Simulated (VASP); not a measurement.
# Zn16CO15 (a cell with a defect) in VASP: notebook, part 2 of 2

VASP 6.6.1.

**3. Single point, PBE**

Input file INCAR:

```
  PREC = Accurate
  ENCUT = 520
  EDIFF = 1E-6
  ISMEAR = -1
  SIGMA = 0.01
  LREAL = Auto
  LASPH = T
  NELM = 120
  ALGO = Normal
  ISIF = 2
  LWAVE = F
  LCHARG = F
  GGA = PE
  NBANDS = 165
  NELECT = 287.0
  GGA_COMPAT = F
```

Input file KPOINTS:

```
Automatic mesh
0
Gamma
  1 1 1
  0.25 0.25 0.25
```

Input file POSCAR:

```
Zn16CO15
1.0
    6.5598299833      0.0000000000      0.0000000000
   -3.2799149917      5.6809794101      0.0000000000
    0.0000000000      0.0000000000     10.5880969590
Zn O C
16 15 1
Direct
    0.3324190975      0.1582116495      0.2529727189
    0.1661919929      0.3345534407     -0.0035280363
    0.3365869511      0.1698292249      0.7504037899
    0.1603965814      0.3466067097      0.4957446634
    0.3448929251      0.6564171022      0.2561569857
    0.1673625509      0.8326249453     -0.0009898787
    0.3343182845      0.6665776575      0.7428590302
    0.1684530928      0.8304251528      0.5069334708
    0.8389441440      0.1619728793      0.2503277517
    0.6659046575      0.3341502734      0.0038966550
    0.8332989985      0.1673952284      0.7481690165
    0.6618821872      0.3371757604      0.4954327776
    0.8419114510      0.6679788698      0.2528719411
    0.6660857379      0.8341139596     -0.0038080437
    0.8307790081      0.6639030006      0.7501417725
    0.6542007965      0.8390730260      0.4956455969
    0.3247353110      0.1662312989      0.4425408804
    0.1686361820      0.3238269137      0.1828443231
    0.3360137944      0.1668864438      0.9407071215
    0.1650433734      0.3299181224      0.6930359785
    0.1724049402      0.8280409553      0.1874807229
    0.3338929561      0.6664078682      0.9361198475
    0.1634775380      0.8375842511      0.6990091790
    0.8301015498      0.1698137917      0.4391763061
    0.6692907675      0.3312910228      0.1927719578
    0.8320049455      0.1685826666      0.9385996071
    0.6662250577      0.3341212445      0.6890031478
    0.8333607827      0.6744154393      0.4425487178
    0.6775508613      0.8326640019      0.1825386560
    0.8331337659      0.6637670703      0.9405425423
    0.6708659165      0.8358812609      0.6928950094
    0.3294886290      0.6713853394      0.4395562739
```

Potentials or basis: VASP PAW PBE potentials, release 64 (Zn, O, C).

Launch:

```sh
cat potpaw_PBE.64/Zn/POTCAR potpaw_PBE.64/O/POTCAR potpaw_PBE.64/C/POTCAR > POTCAR
mpirun -np 1 vasp_std > vasp.out
```

OUTCAR:

```text
PREC = Accurate
   ENCUT = 520
   EDIFF = 1E-6
   ISMEAR = -1
   LREAL = Auto
   LASPH = T
   NELM = 120
   ISIF = 2
   GGA = PE
   NELECT = 287.0

 ion  position               nearest neighbor table
   1  0.332  0.158  0.253-  21 2.00  17 2.01  18 2.01  25 2.02
   2  0.166  0.335  0.996-  18 1.97  22 1.99  26 1.99  19 2.01
   3  0.337  0.170  0.750-  23 1.96  20 1.98  27 1.98  19 2.02
   4  0.160  0.347  0.496-  32 1.94  24 1.97  17 2.04  20 2.09
   5  0.345  0.656  0.256-  32 1.95  18 2.04  29 2.05  21 2.09
   6  0.167  0.833  0.999-  21 2.00  19 2.00  30 2.00  22 2.00
[... 24 lines left out ...]
  31  0.671  0.836  0.693-  11 1.97  15 1.98   7 1.98  16 2.09
  32  0.329  0.671  0.440-  16 1.94   4 1.94   5 1.95   8 1.95

  LATTYP: Found a hexagonal cell.
 ALAT       =     6.5598299833
 C/A-ratio  =     1.6140810030

  Lattice vectors:

 A1 = (   6.5598299833,   0.0000000000,   0.0000000000)
 A2 = (  -3.2799149917,   5.6809794101,   0.0000000000)
 A3 = (   0.0000000000,   0.0000000000,  10.5880969590)

Analysis of symmetry for initial positions (statically):
=====================================================================
 Subroutine PRICEL returns:
 Original cell was already a primitive cell.

 Routine SETGRP: Setting up the symmetry group for a
 hexagonal supercell.

 Subroutine GETGRP returns: Found  1 space group operations
 (whereof  1 operations were pure point group operations)
 out of a pool of 24 trial point group operations.

The static configuration has the point symmetry C_1 .

Analysis of symmetry for dynamics (positions and initial velocities):
=====================================================================
 Subroutine PRICEL returns:
 Original cell was already a primitive cell.

 Routine SETGRP: Setting up the symmetry group for a
 hexagonal supercell.

 Subroutine GETGRP returns: Found  1 space group operations
 (whereof  1 operations were pure point group operations)
 out of a pool of 24 trial point group operations.

The dynamic configuration has the point symmetry C_1 .

 Subroutine INISYM returns: Found  1 space group operations
 (whereof  1 operations are pure point group operations),
 and found     1 'primitive' translations

----------------------------------------------------------------------------------------

                                     Primitive cell

  volume of cell :     394.5788

  direct lattice vectors                    reciprocal lattice vectors
     6.559829983  0.000000000  0.000000000     0.152442975  0.088012993  0.000000000
    -3.279914992  5.680979410  0.000000000     0.000000000  0.176025986  0.000000000
     0.000000000  0.000000000 10.588096959     0.000000000  0.000000000  0.094445678

  length of vectors
     6.559829983  6.559829983 10.588096959     0.176025986  0.176025986  0.094445678

  position of ions in fractional coordinates (direct lattice)
     0.332419098  0.158211649  0.252972719
     0.166191993  0.334553441  0.996471964
     0.336586951  0.169829225  0.750403790
     0.160396581  0.346606710  0.495744663
     0.344892925  0.656417102  0.256156986
     0.167362551  0.832624945  0.999010121
[... 24 lines left out ...]
     0.670865916  0.835881261  0.692895009
     0.329488629  0.671385339  0.439556274

  ion indices of the primitive-cell ions
[... 63 lines left out ...]
 -0.250000  0.500000  0.250000      2.000000
  0.500000  0.250000  0.250000      2.000000
 -0.250000 -0.250000  0.250000      2.000000
  0.250000  0.500000  0.250000      2.000000
  0.500000 -0.250000  0.250000      2.000000
   k-points           NKPTS =      6   k-points in BZ     NKDIM =      6   number of bands    NBANDS=    165
   number of dos      NEDOS =    301   number of ions     NIONS =     32
   total plane-waves  NPLWV = 200000
   dimension x,y,z NGX =    50 NGY =   50 NGZ =   80
   dimension x,y,z NGXF=   100 NGYF=  100 NGZF=  160
   ions per type =              16  15   1
   NGX,Y,Z   is equivalent  to a cutoff of  12.67, 12.67, 12.56 a.u.
   NGXF,Y,Z  is equivalent  to a cutoff of  25.34, 25.34, 25.12 a.u.
 SYSTEM =  unknown system
   PREC   = accura    normal or accurate (medium, high low for compatibility)
   ISTART =      0    job   : 0-new  1-cont  2-samecut
   ICHARG =      2    charge: 1-file 2-atom 10-const
   ISPIN  =      1    spin polarized calculation?
   LNONCOLLINEAR =      F non collinear calculations
   LSORBIT =      F    spin-orbit coupling
   LASPH  =      T    aspherical Exc in radial PAW
   ENCUT  =  520.0 eV  38.22 Ry    6.18 a.u.  12.20 12.20 19.69*2*pi/ulx,y,z
   NELM   =    120;   NELMIN=  2; NELMDL= -5     # of ELM steps
   EDIFF  = 0.1E-05   stopping-criterion for ELM
   LREAL  =      T    real-space projection
   EDIFFG = 0.1E-04   stopping-criterion for IOM
   NSW    =      0    number of steps for IOM
   IBRION =     -1    ionic relax: 0-MD 1-quasi-New 2-CG
   NFREE  =      0    steps in history (QN), initial steepest desc. (CG)
   ISIF   =      2    stress and relaxation
   ISYM   =      2    0-nonsym 1-usesym 2-fastsym
   POTIM  = 0.5000    time-step for ionic-motion
   TEBEG  =    0.0;   TEEND  =   0.0 temperature during run
   PSTRESS=    0.0 pullay stress
   NELECT =     287.0000    total number of electrons
   NUPDOWN=      -1.0000    fix difference up-down
   EMIN   =  10.00;   EMAX   =-10.00  energy-range for DOS
   EFERMI =   0.00;   METHOD = LEGACY
   ISMEAR =    -1;   SIGMA  =   0.01  broadening in eV -4-tet -1-fermi 0-gaus
   EFERMI_NEDOS =   21; number of points for ismear=-14 and -15
   IALGO  =     38    algorithm
   IMIX   =      4    mixing-type and parameters
     AMIX     =   0.40;   BMIX     =  1.00
     AMIX_MAG =   1.60;   BMIX_MAG =  1.00
  volume/ion in A,a.u.               =      12.33        83.21
  Fermi-wavevector in a.u.,A,eV,Ry     =   1.472282  2.782209 29.492168  2.167613
  Thomas-Fermi vector in A             =   2.587315
   LORBIT       =      0    0 simple, 1 ext, 2 COOP (PROOUT), +10 PAW based schemes
   GGA     = PE    functional components
   LHFCALC =     F    Hartree Fock is set to
   AEXX    =    0.0000 exact exchange contribution
   IVDW    =     0    specifies the selected vdW correction
   LEPSILON=     F    determine dielectric tensor
   LRPA    =     F    only Hartree local field effects (RPA)
 non-spin polarized calculation
  energy-cutoff  :      520.00
  volume of cell :      394.58
 maximum number of plane-waves:     10629
 NGX is ok and might be reduce to    50
   NGX = 25   NGY = 25   NGZ = 39

 number of electron     287.0000063 magnetization

 Free energy of the ion-electron system (eV)
  ---------------------------------------------------
  ext. energy  EPLUGINS =         0.00000000
  ---------------------------------------------------
  free energy    TOTEN  =      -139.63852392 eV

  energy without entropy =     -139.63035032  energy(sigma->0) =     -139.63443712

 E-fermi :   1.8198     XC(G=0): -10.8036

 val. band max:        1.8103732758   @ k =  -0.2500   0.5000   0.2500
 cond. band min:       1.8603534720   @ k =  -0.2500  -0.2500   0.2500
 fundamental gap:      0.0499801962
 Fermi energy:         1.8197753176

 k-point     1 :       0.2500    0.2500    0.2500
  band No.  band energies     occupation
      1     -16.7794      2.00000
      2     -16.5950      2.00000
      3     -16.5743      2.00000
      4     -16.5388      2.00000
      5     -16.4128      2.00000
      6     -16.4022      2.00000
[... 937 lines left out ...]
    154       7.3863      0.00000
    155       7.7133      0.00000
 [bands above 155 left out]

------------------------ aborting loop because EDIFF is reached ----------------------------------------

  FORCE on cell =-STRESS in cart. coord.  units (eV):
  Direction    XX          YY          ZZ          XY          YZ          ZX
  --------------------------------------------------------------------------------------
  -------------------------------------------------------------------------------------
  Total        8.7505399     10.5421986     12.9972402      1.5352106      0.4748399     -0.7734351
  in kB       35.5313513     42.8063371     52.7749731      6.2336849      1.9280757     -3.1405140
  external PRESSURE =      43.7042205 kB  Pullay stress =       0.0000000 kB

 VOLUME and BASIS-vectors are now :
 -----------------------------------------------------------------------------
  energy-cutoff  :      520.00
  volume of cell :      394.58
      direct lattice vectors                 reciprocal lattice vectors
     6.559829983  0.000000000  0.000000000     0.152442975  0.088012993  0.000000000
    -3.279914992  5.680979410  0.000000000     0.000000000  0.176025986  0.000000000
     0.000000000  0.000000000 10.588096959     0.000000000  0.000000000  0.094445678

 POSITION                                       TOTAL-FORCE (eV/Angst)
 -----------------------------------------------------------------------------------
      1.66169      0.89880      2.67850        -0.031730      0.006618      0.029811
     -0.00712      1.90059     10.55074         0.059593     -0.034715     -0.026419
      1.65093      0.96480      7.94535        -0.063803      0.038447      0.002141
     -0.08467      1.96907      5.24899         0.217864     -0.054219      0.076219
      0.10945      3.72909      2.71222        -0.096717      0.057564      0.025837
     -1.63307      4.73013     10.57762         0.057201     -0.031890      0.024233
[... 24 lines left out ...]
      1.65915      4.74862      7.33644         0.029644      0.001353     -0.019857
     -0.04070      3.81413      4.65406        -0.042076      0.011240     -0.026196
 -----------------------------------------------------------------------------------
    total drift:                               -0.004651      0.002354      0.008324

  FREE ENERGIE OF THE ION-ELECTRON SYSTEM (eV)
  ---------------------------------------------------
  free  energy   TOTEN  =      -139.6385239241 eV

  energy  without entropy=     -139.6303503248  energy(sigma->0) =     -139.63443712
```

Run time: 18 min. Hardware: 1 thread of Intel Xeon Platinum 8488C (Sapphire Rapids), shared host; peak memory 0.6 GiB.

What came out:

```yaml
Free_energy: -139.6385 eV
Largest_force: 0.237 eV/Å
```

Forces on the atoms (eV/Å):
```
Zn  -0.032  0.007  0.030
Zn   0.060 -0.035 -0.026
Zn  -0.064  0.038  0.002
Zn   0.218 -0.054  0.076
Zn  -0.097  0.058  0.026
Zn   0.057 -0.032  0.024
Zn  -0.070  0.036 -0.004
Zn   0.108 -0.037 -0.088
Zn  -0.047  0.032 -0.067
Zn   0.060 -0.040  0.000
Zn  -0.057  0.039  0.007
Zn  -0.051  0.023  0.016
Zn  -0.008  0.026  0.029
Zn   0.050 -0.029 -0.027
Zn  -0.059  0.041  0.008
Zn   0.135 -0.134  0.077
O   -0.068  0.048  0.019
O   -0.005 -0.006  0.058
O   -0.025  0.026 -0.016
O   -0.005 -0.019 -0.030
O    0.030 -0.023 -0.109
O   -0.015  0.018 -0.006
O    0.032 -0.041  0.032
O   -0.058  0.030 -0.015
O    0.025 -0.020 -0.003
O   -0.050  0.021  0.009
O    0.060 -0.029 -0.027
O   -0.072  0.031  0.006
O   -0.010 -0.006  0.068
O   -0.031  0.022 -0.023
O    0.030  0.001 -0.020
C   -0.042  0.011 -0.026
```

Levels at points of the mesh, in eV from the Fermi level:
```
           k point  band 141  band 142  band 143  band 144  band 145  band 146  band 147  band 148
(0.25, 0.25, 0.25)     -1.47     -0.52     -0.14      0.04      2.22      3.13      3.46      3.56
```

Caveat: the k points lie up to 1.11 Å⁻¹ apart, too coarse for converged energies and pressures of a metal; the cell carries a net charge on a neutralising background, which shifts energy and pressure; the cell is charged against a uniform background, so pressure and absolute levels hang on convention; an odd number of electrons without spin polarisation forces a metal; a magnetic or distorted state may lie lower.
